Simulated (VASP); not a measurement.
# LuInCo4 (F-43m) in VASP: notebook, part 3 of 3

VASP 6.6.1. Earlier steps stand in the parts before.

## (4) Single point, PBEsol, collinear spin, ferromagnetic start

This run uses another cell than the first one, of 13.80 Å³/atom.

Input file INCAR:

```
ALGO = Normal ; EDIFF = 1E-7
ENCUT = 520 ; GGA = PS
ISIF = 2 ; ISMEAR = -1
ISPIN = 2 ; LASPH = T
LCHARG = F ; LMAXMIX = 4
LORBIT = 11 ; LREAL = F
LWAVE = F ; MAGMOM = 0 0 2 2 2 2
NBANDS = 50 ; NELM = 150
PREC = Accurate ; SIGMA = 0.05
```

Input file KPOINTS:

```
k-points
0
Gamma
  7 7 7
```

Input file POSCAR:

```
LuInCo4
1.0
    0.0000000000      3.4594503792      3.4594503792
    3.4594503792      0.0000000000      3.4594503792
    3.4594503792      3.4594503792      0.0000000000
Lu In Co
1 1 4
Direct
    0.2500000000      0.2500000000      0.2500000000
    0.0000000000      0.0000000000      0.0000000000
    0.6252380000      0.6252380000      0.6252380000
    0.6252380000      0.6252380000      0.1242860000
    0.6252380000      0.1242860000      0.6252380000
    0.1242860000      0.6252380000      0.6252380000
```

Potentials or basis: VASP PAW PBE potentials, release 64 (Lu, In_d, Co).

Started as:

```sh
> cat potpaw_PBE.64/Lu/POTCAR potpaw_PBE.64/In_d/POTCAR potpaw_PBE.64/Co/POTCAR > POTCAR
> mpirun -np 1 vasp_std > vasp.out
```

OUTCAR:

```text
EDIFF = 1E-7
   ENCUT = 520
   GGA = PS
   ISIF = 2
   ISMEAR = -1
   ISPIN = 2
   LASPH = T
   LORBIT = 11
   LREAL = F
   NELM = 150
   PREC = Accurate

 ion  position               nearest neighbor table
   1  0.250  0.250  0.250-   5 2.87   6 2.87   4 2.87   6 2.87   4 2.87   5 2.87   3 2.87   3 2.87
                             3 2.87   4 2.87   5 2.87   6 2.87   2 3.00   2 3.00   2 3.00   2 3.00
   2  0.000  0.000  0.000-   4 2.87   5 2.87   6 2.87   3 2.87   3 2.87   3 2.87   5 2.87   5 2.87
                             6 2.87   4 2.87   4 2.87   6 2.87   1 3.00   1 3.00   1 3.00   1 3.00
   3  0.625  0.625  0.625-   4 2.44   5 2.44   6 2.44   4 2.45   5 2.45   6 2.45   2 2.87   2 2.87
[... 2323 lines left out ...]
      4.32596      4.32596      4.32596         0.011467      0.011467      0.011467
      2.59294      2.59294      4.32596        -0.011467     -0.011467      0.011467
      2.59294      4.32596      2.59294        -0.011467      0.011467     -0.011467
      4.32596      2.59294      2.59294         0.011467     -0.011467     -0.011467
 -----------------------------------------------------------------------------------
    total drift:                               -0.000000     -0.000000      0.000000

  FREE ENERGIE OF THE ION-ELECTRON SYSTEM (eV)
  ---------------------------------------------------
  free  energy   TOTEN  =       -40.0214198980 eV

  energy  without entropy=      -39.9511386477  energy(sigma->0) =      -39.98627927

 total charge

# of ion       s       p       d       f       tot
--------------------------------------------------
    1        2.296   6.120   1.059  14.001  23.476
    2        0.846   0.839   9.896   0.000  11.581
    3        0.495   0.477   7.307   0.000   8.278
    4        0.495   0.477   7.307   0.000   8.278
    5        0.495   0.477   7.307   0.000   8.278
    6        0.495   0.477   7.307   0.000   8.278
--------------------------------------------------
tot          5.121   8.866  40.182  14.001  68.170

 magnetization (x)

# of ion       s       p       d       f       tot
--------------------------------------------------
    1       -0.014  -0.021  -0.137   0.002  -0.170
    2        0.019  -0.050  -0.010   0.000  -0.041
    3       -0.002  -0.016   1.227   0.000   1.209
    4       -0.002  -0.016   1.227   0.000   1.209
    5       -0.002  -0.016   1.227   0.000   1.209
    6       -0.002  -0.016   1.227   0.000   1.209
--------------------------------------------------
tot         -0.004  -0.137   4.762   0.002   4.624
```

OSZICAR:

```text
N       E                     dE             d eps       ncg     rms          rms(c)
DAV:   1     0.606950629616E+03    0.60695E+03   -0.29161E+04  5514   0.400E+03
DAV:   2     0.519238977839E+02   -0.55503E+03   -0.52124E+03  4080   0.577E+02
[... 18 lines left out ...]
DAV:  21    -0.400214195345E+02    0.31698E-05   -0.94877E-06  5736   0.120E-01    0.460E-03
DAV:  22    -0.400214203217E+02   -0.78715E-06   -0.84170E-06  6536   0.928E-02    0.356E-03
DAV:  23    -0.400214205602E+02   -0.23853E-06   -0.40597E-06  4670   0.181E-02    0.234E-03
DAV:  24    -0.400214202711E+02    0.28908E-06   -0.16715E-07  3508   0.129E-02    0.172E-03
DAV:  25    -0.400214199965E+02    0.27463E-06   -0.31685E-07  3922   0.205E-02    0.738E-04
DAV:  26    -0.400214198980E+02    0.98526E-07   -0.20025E-07  3018   0.102E-02
   1 F= -.40021420E+02 E0= -.39986279E+02  d E =-.702813E-01  mag=     4.4853
```

It took 2.7 min on 1 thread of Intel Xeon 6975P-C (Granite Rapids), shared host; peak memory 0.34 GiB.

Results:

```
Free energy                                           : -40.0214 eV
Pressure                                              : -2.1 GPa
Largest force                                         : 0.020 eV/Å
Net moment                                            : 4.49 μB per cell
Site moments                                          : Lu -0.17; In -0.04; Co +1.21 μB
Valence electrons inside the program's atomic spheres : Lu 23.48; In 11.58; Co 8.28
```

Forces in eV/Å, atoms in the order of the input:
```
Lu   0.000  0.000  0.000
In   0.000  0.000  0.000
Co   0.011  0.011  0.011
Co  -0.011 -0.011  0.011
Co  -0.011  0.011 -0.011
Co   0.011 -0.011 -0.011
```

Levels at points of the mesh, in eV from the Fermi level:
Spin up:
| k point | band 35 | band 36 | band 37 | band 38 | band 39 | band 40 | band 41 | band 42 | band 43 | band 44 |
| --- | --- | --- | --- | --- | --- | --- | --- | --- | --- | --- |
| (0.00, 0.00, 0.00) | -0.44 | -0.44 | -0.44 | -0.06 | -0.06 | -0.06 | 0.33 | 1.18 | 1.18 | 2.90 |
Spin down:
```csv
k point,band 32,band 33,band 34,band 35,band 36,band 37
"(0.00, 0.00, 0.00)",0.06,0.06,0.06,0.19,0.19,0.19
```

Caveat: the PAW data sets were made with another functional, which shifts forces and pressure a little; spin-orbit coupling is left out, which moves the levels of the heavy elements.

## (5) Single point, PBEsol, collinear spin, ferromagnetic start

This run uses another cell than the first one, of 15.24 Å³/atom.

Input file INCAR:

```
ALGO = Fast
EDIFF = 1E-6
ENCUT = 520
GGA = PS
ISIF = 2
ISMEAR = -1
ISPIN = 2
LASPH = True
LCHARG = False
LMAXMIX = 4
LORBIT = 11
LREAL = False
LWAVE = False
MAGMOM = 0 0 2 2 2 2
NBANDS = 50
NELM = 150
PREC = Accurate
SIGMA = 0.05
```

KPOINTS is that of step 4.

POSCAR, as its differences from that of step 4:

```diff
@@ -2,5 +2,5 @@
 1.0
-    0.0000000000      3.4594503792      3.4594503792
-    3.4594503792      0.0000000000      3.4594503792
-    3.4594503792      3.4594503792      0.0000000000
+    0.0000000000      3.5756251479      3.5756251479
+    3.5756251479      0.0000000000      3.5756251479
+    3.5756251479      3.5756251479      0.0000000000
 Lu In Co
```

Started as:

```sh
> cat potpaw_PBE.64/Lu/POTCAR potpaw_PBE.64/In_d/POTCAR potpaw_PBE.64/Co/POTCAR > POTCAR
> mpirun -np 1 vasp_std > vasp.out
```

Wall time 7.7 min (1 thread of AMD EPYC 7R13 (Zen 3), shared host); peak memory 0.37 GiB.

It converged, with:

* Free energy: -39.5709 eV
* Pressure: -13.8 GPa
* Largest force: 0.020 eV/Å
* Net moment: 5.03 μB per cell
* Site moments: Lu -0.19; In -0.04; Co +1.37 μB
* Valence electrons inside the program's atomic spheres: Lu 23.29; In 11.46; Co 8.11

Forces in eV/Å, atoms in the order of the input:
```
Lu   0.000  0.000  0.000
In   0.000  0.000  0.000
Co  -0.012 -0.012 -0.012
Co   0.012  0.012 -0.012
Co   0.012 -0.012  0.012
Co  -0.012  0.012  0.012
```

Levels at points of the mesh, in eV from the Fermi level:
Spin up:
```
           k point  band 35  band 36  band 37  band 38  band 39  band 40  band 41  band 42  band 43  band 44
(0.00, 0.00, 0.00)    -0.47    -0.47    -0.47    -0.35    -0.35    -0.35     0.14     1.13     1.13     2.30
```
Spin down:
```csv
k point,band 32,band 33,band 34,band 35,band 36,band 37
"(0.00, 0.00, 0.00)",0.09,0.09,0.09,0.18,0.18,0.18
```

Caveat: the cell stands under tension; the PAW data sets were made with another functional, which shifts forces and pressure a little; spin-orbit coupling is left out, which moves the levels of the heavy elements.

## (6) Single point, PBEsol, collinear spin, ferromagnetic start

This run uses another cell than the first one, of 14.66 Å³/atom.

Input file INCAR:

```
SYSTEM = LuInCo4
PREC     = Accurate       ! precision mode
ENCUT    = 520            ! plane-wave cutoff, eV
EDIFF    = 1E-6           ! SCF threshold, eV
ISMEAR   = -1             ! smearing method
SIGMA    = 0.05           ! smearing width, eV
LREAL    = .FALSE.        ! projectors in reciprocal space
LASPH    = .TRUE.         ! aspherical terms in the spheres
NELM     = 150            ! most SCF steps
ALGO     = Normal         ! electronic algorithm
ISIF     = 2              ! what is computed and relaxed
LWAVE    = .FALSE.        ! write WAVECAR
LCHARG   = .FALSE.        ! write CHGCAR
ISPIN    = 2              ! spin polarisation
MAGMOM   = 0 0 2 2 2 2    ! initial moments
LORBIT   = 11             ! projections on sites
LMAXMIX  = 4              ! l up to which the mixer works
GGA      = PS             ! functional
NBANDS   = 50             ! bands
```

Input file KPOINTS:

```
regular mesh
0
G
  7 7 7
  0 0 0
```

POSCAR, as its differences from that of step 5:

```diff
@@ -2,5 +2,5 @@
 1.0
-    0.0000000000      3.5756251479      3.5756251479
-    3.5756251479      0.0000000000      3.5756251479
-    3.5756251479      3.5756251479      0.0000000000
+    0.0000000000      3.5300708225      3.5300708225
+    3.5300708225      0.0000000000      3.5300708225
+    3.5300708225      3.5300708225      0.0000000000
 Lu In Co
```

Potentials or basis: VASP PAW PBE potentials, release 64 (Lu, In_d, Co).

Started as:

```sh
> cat potpaw_PBE.64/Lu/POTCAR potpaw_PBE.64/In_d/POTCAR potpaw_PBE.64/Co/POTCAR > POTCAR
> mpirun -np 1 vasp_std > vasp.out
```

It took 2.5 min on 1 thread of Intel Xeon 6975P-C (Granite Rapids), shared host; peak memory 0.38 GiB.

The run converged. Its results:

```yaml
Free_energy: -39.8244 eV
Pressure: -9.7 GPa
Largest_force: 0.006 eV/Å
Net_moment: 4.85 μB per cell
Site_moments: Lu -0.18; In -0.04; Co +1.32 μB
Valence_electrons_inside_the_program's_atomic_spheres: Lu 23.36; In 11.51; Co 8.17
```

Forces on the atoms (eV/Å):
```
Lu   0.000  0.000  0.000
In   0.000  0.000  0.000
Co  -0.003 -0.003 -0.003
Co   0.003  0.003 -0.003
Co   0.003 -0.003  0.003
Co  -0.003  0.003  0.003
```

Levels at points of the mesh, in eV from the Fermi level:
Spin up:
```csv
k point,band 37,band 38,band 39,band 40,band 41,band 42
"(0.00, 0.00, 0.00)",-0.46,-0.24,-0.24,-0.24,0.21,1.15
```
Spin down:
| k point | band 31 | band 32 | band 33 | band 34 | band 35 | band 36 | band 37 | band 38 |
| --- | --- | --- | --- | --- | --- | --- | --- | --- |
| (0.00, 0.00, 0.00) | 0.03 | 0.08 | 0.08 | 0.08 | 0.19 | 0.19 | 0.19 | 0.30 |

Caveat: the cell stands under tension; the PAW data sets were made with another functional, which shifts forces and pressure a little; spin-orbit coupling is left out, which moves the levels of the heavy elements.

## (7) Summary

| cell | gap on the mesh (eV) | pressure (GPa) | moment (μB) | largest force (eV/Å) |
| --- | --- | --- | --- | --- |
| a = 4.858 Å, angles 60.0°, 6 atoms | none | 1.2 | 4.27 | 0.03 |
| a = 4.871 Å, angles 60.0°, 6 atoms | none | -0.2 | 4.36 | - |
| a = 4.892 Å, angles 60.0°, 6 atoms | none | -2.1 | 4.49 | 0.02 |
| a = 5.057 Å, angles 60.0°, 6 atoms | none | -13.8 | 5.03 | 0.02 |
| a = 4.992 Å, angles 60.0°, 6 atoms | none | -9.7 | 4.85 | 0.01 |

Alike in all rows: task single point; level PBEsol; potentials or basis VASP PAW PBE potentials, release 64 (Lu, In_d, Co); spin collinear, ferromagnetic start; k mesh 7 × 7 × 7; cutoff (eV) 520; smearing fermi-dirac 0.05 eV.

Caveats: the PAW data sets were made with another functional, which shifts forces and pressure a little; spin-orbit coupling is left out, which moves the levels of the heavy elements; the cell stands under tension (at least some runs).

Total energies depend on the potentials used, so only differences within one code and one set of settings carry meaning.
